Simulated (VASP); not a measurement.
# How plane-wave cutoff and PAW data sets change a VASP run on GaN

Aim: find what the plane-wave cutoff and PAW data sets change for GaN, and what they cost. The atoms are off their equilibrium sites, so that forces can be compared too. The series runs use PBE. The plane-wave cutoff tried: ENCUT = 240; ENCUT = 300; ENCUT = 360; ENCUT = 400; ENCUT = 460; ENCUT = 520; ENCUT = 640; ENCUT = 800. The PAW data sets tried: minimal 64: Ga N; recommended 64: Ga_d N; recommended 54: Ga_d N; gw 64: Ga_d_GW N_GW; hard 64: Ga_h N_h; soft 64: Ga_d N_s. The atoms of the start are displaced at random from the sites of a F-43m cell.

Method: PBE; plane waves and PAW (Ga_d, N), in the first sound run; inputs show where later runs differ, in VASP 6.6.1.

Report form: the programs' logs are mostly left out.

**1. Starting point**

It takes space group Cm (No. 8, monoclinic). That holds within 0.01 Å; VASP, at its tighter tolerance, finds 1 operation. The conventional cell has a = 5.520 Å, b = 3.187 Å, c = 3.187 Å, α = 90.00°, β = 125.26°, γ = 90.00°. Ga has 4 N at 1.92 to 1.98 Å nearest. Nearest to N lie 4 Ga at 1.92 to 1.98 Å. Farther neighbours and most contacts between anions are not listed. That group holds within 0.01 Å; judged at 0.001 Å it is P1 (No. 1).

**2. Plane-wave cutoff: ENCUT = 240**

The basis grows with ENCUT, and energy and stress both move with it. PBE, the usual starting point, adds the gradient of the density.

Input file INCAR:

```
SYSTEM = GaN
PREC = Accurate
ENCUT = 240
EDIFF = 1E-06
NELM = 100
ISMEAR = -1
SIGMA = 0.05
LREAL = .FALSE.
ALGO = Normal
GGA = PE
NBANDS = 15
LORBIT = 11
LWAVE = .FALSE.
LCHARG = .FALSE.
KPAR = 2
ISIF = 2
```

Input file POSCAR:

```
GaN
1.0
    0.0000000000      2.2535006075      2.2535006075
    2.2535006075      0.0000000000      2.2535006075
    2.2535006075      2.2535006075      0.0000000000
Ga N
1 1
Direct
    0.0064260000     -0.0016860000     -0.0053100000
    0.7425010000      0.7481970000      0.7566230000
```

Input file KPOINTS:

```
Automatic mesh
0
Gamma
10 10 10
0 0 0
```

The projector-augmented-wave data sets are Ga_d and N (PBE family, release 64).

Run with:

```sh
$ mpirun -np 2 vasp_std
```

Wall time 7.4 s (2 MPI ranks of Intel Xeon 6975P-C (Granite Rapids), shared host); peak memory 0.3 GiB; 14 s of CPU time.

The gap is read on the k-mesh alone, so it is an upper bound where the band edges lie off the mesh. Spin-orbit coupling is off here; it would split degenerate levels.

This step gave:

| Property | Result |
| --- | --- |
| SCF cycles | 13 |
| electrons | 18 |
| bands | 15 |
| irreducible k-points | 504 |
| symmetry operations | 1 |
| free energy (TOTEN) | -12.14 eV |
| Fermi energy | 6.193 eV |
| pressure | -46.10 GPa |
| metallic | no |
| valence top at k | 0, 0, 0 |
| conduction bottom at k | 0, 0, 0 |
| least direct gap at k | 0, 0, 0 |
| gap on the k-mesh | 1.196 eV |
| least direct gap on the k-mesh | 1.196 eV |

The series starts at -6.0719 eV an atom and -46.10 GPa, after 13 cycles in 7.4 s.

**3. Plane-wave cutoff: ENCUT = 300**

INCAR: that of step 2 with these lines changed.

```diff
@@ -2,3 +2,3 @@
 PREC = Accurate
-ENCUT = 240
+ENCUT = 300
 EDIFF = 1E-06
```

POSCAR is that of step 2.

KPOINTS is that of step 2.

Run with:

```sh
$ mpirun -np 2 vasp_std
```

Run time: 16 s. Hardware: 2 MPI ranks; peak memory 0.34 GiB.

Against the run before the energy moves by +1.91 meV an atom and the pressure by +32.96 GPa, after 13 cycles in 16 s.

**4. Plane-wave cutoff: ENCUT = 360**

INCAR: that of step 3 with these lines changed.

```diff
@@ -2,3 +2,3 @@
 PREC = Accurate
-ENCUT = 300
+ENCUT = 360
 EDIFF = 1E-06
```

POSCAR is that of step 3.

KPOINTS is that of step 3.

Run with:

```sh
$ mpirun -np 2 vasp_std
```

Run time: 19 s. Hardware: 2 MPI ranks; peak memory 0.4 GiB.

Against the run before the energy moves by +11.73 meV an atom and the pressure by +10.86 GPa, after 13 cycles in 19 s.

**5. Plane-wave cutoff: ENCUT = 400**

INCAR: that of step 4 with these lines changed.

```diff
@@ -2,3 +2,3 @@
 PREC = Accurate
-ENCUT = 360
+ENCUT = 400
 EDIFF = 1E-06
```

POSCAR is that of step 4.

KPOINTS is that of step 4.

Run with:

```sh
$ mpirun -np 2 vasp_std
```

Elapsed: 21 s, on 2 MPI ranks; peak memory 0.45 GiB; 39 s of CPU time.

Against the run before the energy moves by -6.39 meV an atom and the pressure by +4.01 GPa, after 13 cycles in 21 s.

**6. Plane-wave cutoff: ENCUT = 460**

INCAR: that of step 5 with these lines changed.

```diff
@@ -2,3 +2,3 @@
 PREC = Accurate
-ENCUT = 400
+ENCUT = 460
 EDIFF = 1E-06
```

POSCAR is that of step 5.

KPOINTS is that of step 5.

Run with:

```sh
$ mpirun -np 2 vasp_std
```

The job ended after 21 s (2 MPI ranks; peak memory 0.49 GiB; 41 s of CPU time).

Against the run before the energy moves by -1.04 meV an atom and the pressure by +2.92 GPa, after 13 cycles in 21 s.

**7. Plane-wave cutoff: ENCUT = 520**

INCAR: that of step 6 with these lines changed.

```diff
@@ -2,3 +2,3 @@
 PREC = Accurate
-ENCUT = 460
+ENCUT = 520
 EDIFF = 1E-06
```

POSCAR is that of step 6.

KPOINTS is that of step 6.

Run with:

```sh
$ mpirun -np 2 vasp_std
```

It took 22 s on 2 MPI ranks; peak memory 0.54 GiB; 43 s of CPU time.

Against the run before the energy moves by +1.29 meV an atom and the pressure by +0.57 GPa, after 13 cycles in 22 s.

**8. Plane-wave cutoff: ENCUT = 640**

INCAR: that of step 7 with these lines changed.

```diff
@@ -2,3 +2,3 @@
 PREC = Accurate
-ENCUT = 520
+ENCUT = 640
 EDIFF = 1E-06
```

POSCAR is that of step 7.

KPOINTS is that of step 7.

Run with:

```sh
$ mpirun -np 2 vasp_std
```

Run time: 48 s. Hardware: 2 MPI ranks; peak memory 0.68 GiB.

Against the run before the energy moves by -1.45 meV an atom and the pressure by -0.19 GPa, after 13 cycles in 48 s.

**9. Plane-wave cutoff: ENCUT = 800**

INCAR: that of step 8 with these lines changed.

```diff
@@ -2,3 +2,3 @@
 PREC = Accurate
-ENCUT = 640
+ENCUT = 800
 EDIFF = 1E-06
```

POSCAR is that of step 8.

KPOINTS is that of step 8.

Run with:

```sh
$ mpirun -np 2 vasp_std
```

Wall time 66 s (2 MPI ranks); peak memory 0.87 GiB; 2.2 min of CPU time.

Against the run before the energy moves by -1.85 meV an atom and the pressure by +0.20 GPa, after 13 cycles in 66 s.

**10. The plane-wave cutoff series as a table**

This step: convergence of PBE results with the cutoff; plane waves and PAW (VASP 6.6.1).

Derived from the runs above.

Differences are taken from the run with ENCUT = 800. Results of the series, by row:

```tsv
setting	status	energy less the reference (meV/atom)	pressure (GPa)	largest force difference (meV/Å)	gap (eV)	SCF cycles	wall time (s)
ENCUT = 240	converged	-4.203	-46.1	17.07	1.196	13	7.4
ENCUT = 300	converged	-2.297	-13.14	0.957	1.56	13	15.6
ENCUT = 360	converged	9.433	-2.282	0.496	1.611	13	19.2
ENCUT = 400	converged	3.047	1.732	0.201	1.638	13	21
ENCUT = 460	converged	2.009	4.649	0.126	1.651	13	21
ENCUT = 520	converged	3.302	5.222	0.121	1.65	13	22
ENCUT = 640	converged	1.852	5.033	0.128	1.651	13	48
ENCUT = 800	converged	0	5.228	0	1.652	13	66
```

**11. PAW data sets: minimal 64: Ga N**

This step: PBE; plane waves and PAW (Ga, N) (VASP 6.6.1).

Data sets differ in which electrons are valence and how hard the partial waves are.

INCAR: that of step 9 with these lines changed.

```diff
@@ -2,3 +2,3 @@
 PREC = Accurate
-ENCUT = 800
+ENCUT = 520
 EDIFF = 1E-06
@@ -10,3 +10,3 @@
 GGA = PE
-NBANDS = 15
+NBANDS = 10
 LORBIT = 11
```

POSCAR is that of step 9.

KPOINTS is that of step 9.

The projector-augmented-wave data sets are Ga and N (PBE family, release 64).

Run with:

```sh
$ mpirun -np 2 vasp_std
```

It took 13 s on 2 MPI ranks; peak memory 0.48 GiB.

The data set Ga keeps the semicore shell frozen, which is cheaper and a little less accurate.

This step gave:

| Quantity | Value |
| --- | --- |
| SCF cycles | 12 |
| electrons | 8 |
| bands | 10 |
| free energy (TOTEN) | -12.10 eV |
| Fermi energy | 3.900 eV |
| pressure | 11.33 GPa |
| gap on the k-mesh | 1.726 eV |
| least direct gap on the k-mesh | 1.726 eV |

The series starts at -6.0498 eV an atom and 11.33 GPa, after 12 cycles in 13 s.

**12. PAW data sets: recommended 64: Ga d N**

This step: PBE; plane waves and PAW (Ga_d, N) (VASP 6.6.1).

INCAR: that of step 11 with these lines changed.

```diff
@@ -10,3 +10,3 @@
 GGA = PE
-NBANDS = 10
+NBANDS = 15
 LORBIT = 11
```

POSCAR is that of step 11.

KPOINTS is that of step 11.

The projector-augmented-wave data sets are Ga_d and N (PBE family, release 64).

Run with:

```sh
$ mpirun -np 2 vasp_std
```

The job ended after 23 s (2 MPI ranks; peak memory 0.54 GiB).

With 18 valence electrons the pressure is 5.22 GPa, -6.11 GPa from the first of the series, after 13 cycles in 23 s.

**13. PAW data sets: recommended 54: Ga d N**

INCAR is that of step 12.

POSCAR is that of step 12.

KPOINTS is that of step 12.

Potentials, in the order of the species: Ga_d and N (PBE family, release 54).

Run with:

```sh
$ mpirun -np 2 vasp_std
```

Run time: 22 s. Hardware: 2 MPI ranks; peak memory 0.54 GiB.

With 18 valence electrons the pressure is 5.22 GPa, -6.11 GPa from the first of the series, after 13 cycles in 22 s.

**14. PAW data sets: GW 64: Ga d GW N GW**

This step: PBE; plane waves and PAW (Ga_d_GW, N_GW) (VASP 6.6.1).

INCAR: that of step 13 with these lines changed.

```diff
@@ -2,3 +2,3 @@
 PREC = Accurate
-ENCUT = 520
+ENCUT = 550
 EDIFF = 1E-06
```

POSCAR is that of step 13.

KPOINTS is that of step 13.

The projector-augmented-wave data sets are Ga_d_GW and N_GW (PBE family, release 64).

Run with:

```sh
$ mpirun -np 2 vasp_std
```

Run time: 23 s. Hardware: 2 MPI ranks; peak memory 0.6 GiB.

With 18 valence electrons the pressure is 4.43 GPa, -6.90 GPa from the first of the series, after 12 cycles in 23 s.

**15. PAW data sets: hard 64: Ga h N h**

This step: PBE; plane waves and PAW (Ga_h, N_h) (VASP 6.6.1).

INCAR: that of step 14 with these lines changed.

```diff
@@ -2,3 +2,3 @@
 PREC = Accurate
-ENCUT = 550
+ENCUT = 990
 EDIFF = 1E-06
```

POSCAR is that of step 14.

KPOINTS is that of step 14.

PAW data sets: Ga_h and N_h (PBE family, release 64).

Run with:

```sh
$ mpirun -np 2 vasp_std
```

Run time: 74 s. Hardware: 2 MPI ranks; peak memory 1.1 GiB.

With 18 valence electrons the pressure is 5.57 GPa, -5.77 GPa from the first of the series, after 12 cycles in 74 s.

**16. PAW data sets: soft 64: Ga d N s**

This step: PBE; plane waves and PAW (Ga_d, N_s) (VASP 6.6.1).

INCAR: that of step 15 with these lines changed.

```diff
@@ -2,3 +2,3 @@
 PREC = Accurate
-ENCUT = 990
+ENCUT = 400
 EDIFF = 1E-06
```

POSCAR is that of step 15.

KPOINTS is that of step 15.

Potentials, in the order of the species: Ga_d and N_s (PBE family, release 64).

Run with:

```sh
$ mpirun -np 2 vasp_std
```

Run time: 20 s. Hardware: 2 MPI ranks; peak memory 0.46 GiB.

With 18 valence electrons the pressure is 4.91 GPa, -6.42 GPa from the first of the series, after 13 cycles in 20 s.

**17. The PAW data sets series as a table**

This step: convergence of PBE results with the datasets; plane waves and PAW (VASP 6.6.1).

No new run; the numbers come from the runs before.

Differences are taken from the run with recommended 64: Ga_d N. Results of the series, by row:

```tsv
setting	status	pressure (GPa)	largest force difference (meV/Å)	gap (eV)	SCF cycles	wall time (s)
minimal 64: Ga N, 520 eV	converged	11.33	87.26	1.726	12	13.4
recommended 64: Ga_d N, 520 eV	converged	5.222	0	1.65	13	23
recommended 54: Ga_d N, 520 eV	converged	5.222	0	1.65	13	22
gw 64: Ga_d_GW N_GW, 550 eV	converged	4.429	3.361	1.653	12	23
hard 64: Ga_h N_h, 990 eV	converged	5.568	8.77	1.648	12	74
soft 64: Ga_d N_s, 400 eV	converged	4.91	3.175	1.656	13	19.6
```

**18. Results**

```yaml
plane_wave_cutoff_from_which_the_energy_stays_within_10_mev_atom_of_the_reference: ENCUT = 240
plane_wave_cutoff_from_which_the_energy_stays_within_1_mev_atom_of_the_reference: none before the reference itself
plane_wave_cutoff_from_which_the_pressure_stays_within_0p2_gpa_of_the_reference: ENCUT = 520
spread_of_the_pressure_over_the_plane_wave_cutoff: 51.3 GPa
spread_of_the_energy_over_the_plane_wave_cutoff: 13.6 meV/atom
spread_of_the_pressure_over_the_paw_data_sets: 6.90 GPa
```

In words: No run before the reference (ENCUT = 800) settles within 1 meV an atom of it; the nearest step is off by +1.9 meV an atom, -0.20 GPa, 0.1 meV/Å in forces. The pressure holds within 0.2 GPa from ENCUT = 520 on. These cutoffs are 0.6 to 2 times the default of the data sets, about 400 eV; at the default the run is off by +3.0 meV an atom, -3.50 GPa, 0.2 meV/Å in forces, and at 1.3 times by +3.3 meV an atom, -0.01 GPa, 0.1 meV/Å in forces. Energy differences between like cells converge faster than these totals. The choice of data set moves the pressure between 4.43 GPa (gw 64: Ga_d_GW N_GW) and 11.33 GPa (minimal 64: Ga N); the cutoffs differ too (400, 520, 550 and 990 eV). The gap moves by up to 0.08 eV. Differences are taken from the run with ENCUT = 800, which is itself not the exact limit. Data sets differ in their zero of energy, so energies are not compared. The runs at ENCUT = 240; ENCUT = 300; ENCUT = 360; ENCUT = 400 are over 30 meV an atom or 2 GPa off and describe the material poorly.

[Lines on the potential files, build, host, timing and source positions are cut from VASP's logs without a mark.]

[Logs are printed without paths, hosts, clocks, repeated set-up lines and the standing remarks that a program may print on its own settings, such as how far it seeks lower states.]

[Hosts, paths, dates, database ids (printed as entryN), source tags and the programs' standing remarks are cut or masked in the printed files.]

[A measured line is paired with the nearest computed mode of its activity, which favours agreement.]

[In band tables of VASP the shares of atoms and orbitals are scaled to a sum of 1 inside the atoms' spheres.]
